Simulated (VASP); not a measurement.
# RbPdCl3 (Pm-3m) in VASP: further runs, part 2 of 2

VASP 6.6.1.

## 3. Relaxation of cell and atoms, PBEsol

This run uses another cell than the first one, of 24.22 Å³/atom.

File INCAR:

```
SYSTEM = RbPdCl3
PREC = Accurate
ENCUT = 600
EDIFF = 1E-6
ISMEAR = -1
SIGMA = 0.05
LREAL = .FALSE.
LASPH = .TRUE.
NELM = 60
ALGO = Normal
ISIF = 3
LWAVE = .FALSE.
LCHARG = .FALSE.
GGA = PS
IBRION = 2
NSW = 80
EDIFFG = -0.01
```

File KPOINTS:

```
regular mesh
0
G
  5 5 5
  0 0 0
```

File POSCAR:

```
RbPdCl3
1.0
    4.9476708900      0.0000000000      0.0000000000
    0.0000000000      4.9476708900      0.0000000000
    0.0000000000      0.0000000000      4.9476708900
Rb Pd Cl
1 1 3
Direct
    0.0000000000      0.0000000000      0.0000000000
    0.5000000000      0.5000000000      0.5000000000
    0.0000000000      0.5000000000      0.5000000000
    0.5000000000      0.0000000000      0.5000000000
    0.5000000000      0.5000000000      0.0000000000
```

Potentials or basis: VASP PAW PBE potentials, release 64 (Rb_sv, Pd, Cl).

Command:

```bash
$ cat potpaw_PBE.64/Rb_sv/POTCAR potpaw_PBE.64/Pd/POTCAR potpaw_PBE.64/Cl/POTCAR > POTCAR
$ mpirun -np 1 vasp_std > vasp.out
```

OUTCAR:

```text
SYSTEM = RbPdCl3
   PREC = Accurate
   ENCUT = 600
   EDIFF = 1E-6
   ISMEAR = -1
   LREAL = .FALSE.
   LASPH = .TRUE.
   NELM = 60
   ISIF = 3
   GGA = PS
   IBRION = 2
   NSW = 80
   EDIFFG = -0.01

 ion  position               nearest neighbor table
   1  0.000  0.000  0.000-   3 3.50   4 3.50   5 3.50   3 3.50   4 3.50   3 3.50   5 3.50   3 3.50
                             4 3.50   5 3.50   4 3.50   5 3.50   2 4.28   2 4.28   2 4.28   2 4.28
   2  0.500  0.500  0.500-   3 2.47   4 2.47   5 2.47   5 2.47   4 2.47   3 2.47   1 4.28   1 4.28
                             1 4.28   1 4.28   1 4.28   1 4.28   1 4.28   1 4.28
   3  0.000  0.500  0.500-   2 2.47   2 2.47   1 3.50   1 3.50   1 3.50   1 3.50
   4  0.500  0.000  0.500-   2 2.47   2 2.47   1 3.50   1 3.50   1 3.50   1 3.50
   5  0.500  0.500  0.000-   2 2.47   2 2.47   1 3.50   1 3.50   1 3.50   1 3.50

  LATTYP: Found a simple cubic cell.
 ALAT       =     4.9476708900

  Lattice vectors:

 A1 = (   4.9476708900,   0.0000000000,   0.0000000000)
 A2 = (   0.0000000000,   4.9476708900,   0.0000000000)
 A3 = (   0.0000000000,   0.0000000000,   4.9476708900)

Analysis of symmetry for initial positions (statically):
=====================================================================
 Subroutine PRICEL returns:
 Original cell was already a primitive cell.

 Routine SETGRP: Setting up the symmetry group for a
 simple cubic supercell.

 Subroutine GETGRP returns: Found 48 space group operations
 (whereof 48 operations were pure point group operations)
 out of a pool of 48 trial point group operations.

The static configuration has the point symmetry O_h .

Analysis of symmetry for dynamics (positions and initial velocities):
=====================================================================
 Subroutine PRICEL returns:
 Original cell was already a primitive cell.
[... 174 lines left out ...]
      2.47384      0.00000      2.47384         0.000000      0.000000      0.000000
      2.47384      2.47384      0.00000         0.000000      0.000000      0.000000
 -----------------------------------------------------------------------------------
    total drift:                                0.000000      0.000000     -0.000000

  FREE ENERGIE OF THE ION-ELECTRON SYSTEM (eV)
  ---------------------------------------------------
  free  energy   TOTEN  =       -18.4679234512 eV

  energy  without entropy=      -18.4563652973  energy(sigma->0) =      -18.46214437

--------------------------------------- Ionic step        2  -------------------------------------------

 number of electron      39.9999998 magnetization

 Free energy of the ion-electron system (eV)
  ---------------------------------------------------
  ext. energy  EPLUGINS =         0.00000000
  ---------------------------------------------------
  free energy    TOTEN  =       -18.48743361 eV

  energy without entropy =      -18.47685710  energy(sigma->0) =      -18.48214535

 E-fermi :   2.4368     XC(G=0):  -9.4341

 val. band max:        2.3128031086   @ k =   0.2000   0.2000   0.0000
 cond. band min:       2.5864750724   @ k =   0.4000   0.4000   0.2000
 fundamental gap:      0.2736719639
 Fermi energy:         2.4368161941

 k-point     1 :       0.0000    0.0000    0.0000
  band No.  band energies     occupation
      1     -22.8237      2.00000
      2     -12.8681      2.00000
      3     -12.0369      2.00000
      4     -12.0369      2.00000
      5      -6.9880      2.00000
      6      -6.9880      2.00000
[... 259 lines left out ...]
     23       8.6958      0.00000
     24       8.8228      0.00000

------------------------ aborting loop because EDIFF is reached ----------------------------------------

  FORCE on cell =-STRESS in cart. coord.  units (eV):
  Direction    XX          YY          ZZ          XY          YZ          ZX
  --------------------------------------------------------------------------------------
  -------------------------------------------------------------------------------------
  Total        0.0152990      0.0152990      0.0152990      0.0000000     -0.0000000      0.0000000
  in kB        0.2092872      0.2092872      0.2092872      0.0000000     -0.0000000      0.0000000
  external PRESSURE =       0.2092872 kB  Pullay stress =       0.0000000 kB

 VOLUME and BASIS-vectors are now :
 -----------------------------------------------------------------------------
  energy-cutoff  :      600.00
  volume of cell :      117.12
      direct lattice vectors                 reciprocal lattice vectors
     4.892641964  0.000000000 -0.000000000     0.204388551 -0.000000000  0.000000000
     0.000000000  4.892641964  0.000000000    -0.000000000  0.204388551  0.000000000
    -0.000000000 -0.000000000  4.892641964     0.000000000 -0.000000000  0.204388551

 POSITION                                       TOTAL-FORCE (eV/Angst)
 -----------------------------------------------------------------------------------
      0.00000      0.00000      0.00000         0.000000      0.000000      0.000000
      2.44632      2.44632      2.44632         0.000000      0.000000      0.000000
     -0.00000      2.44632      2.44632        -0.000000     -0.000000      0.000000
      2.44632     -0.00000      2.44632        -0.000000     -0.000000      0.000000
      2.44632      2.44632      0.00000        -0.000000     -0.000000      0.000000
 -----------------------------------------------------------------------------------
    total drift:                                0.000000      0.000000     -0.000000

  FREE ENERGIE OF THE ION-ELECTRON SYSTEM (eV)
  ---------------------------------------------------
  free  energy   TOTEN  =       -18.4874336074 eV

  energy  without entropy=      -18.4768571026  energy(sigma->0) =      -18.48214535

 reached required accuracy - stopping structural energy minimisation
```

Wall time 79 s (1 thread of Intel Xeon 8259CL, shared host); peak memory 0.26 GiB.

What came out:

```
Free energy                           : -18.4874 eV
Relaxed volume                        : 23.42 Å³/atom
Relaxed cell                          : a = 4.893 Å, b = 4.893 Å, c = 4.893 Å, α = 90.00°, β = 90.00°, γ = 90.00°
Space group after relaxing (to 0.1 Å) : Pm-3m (No. 221)
Energy gained by relaxing             : 3.9 meV/atom
Ionic steps                           : 2
Pressure after relaxing               : 0.0 GPa
Band gap on the k mesh                : zero (bands 20 and 21 overlap by 3.56 eV)
```

The path:
| step | energy change (eV) | largest force (eV/Å) | pressure (GPa) | volume (Å³) |
| --- | --- | --- | --- | --- |
| 1 | 0.0000 | 0.0000 | -1.52 | 121.12 |
| 2 | -0.0195 | 0.0000 | 0.02 | 117.12 |

Final structure:
```xyz
5
Lattice="4.8926 0.0000 0.0000 0.0000 4.8926 0.0000 0.0000 0.0000 4.8926" Properties=species:S:1:pos:R:3 pbc="T T T"
Rb    0.0000    0.0000    0.0000
Pd    2.4463    2.4463    2.4463
Cl    0.0000    2.4463    2.4463
Cl    2.4463    0.0000    2.4463
Cl    2.4463    2.4463    0.0000
```

Caveat: the PAW data sets were made with another functional, which shifts forces and pressure a little.

The gap in the log of VASP goes by the Fermi energy; the results here count the filled bands.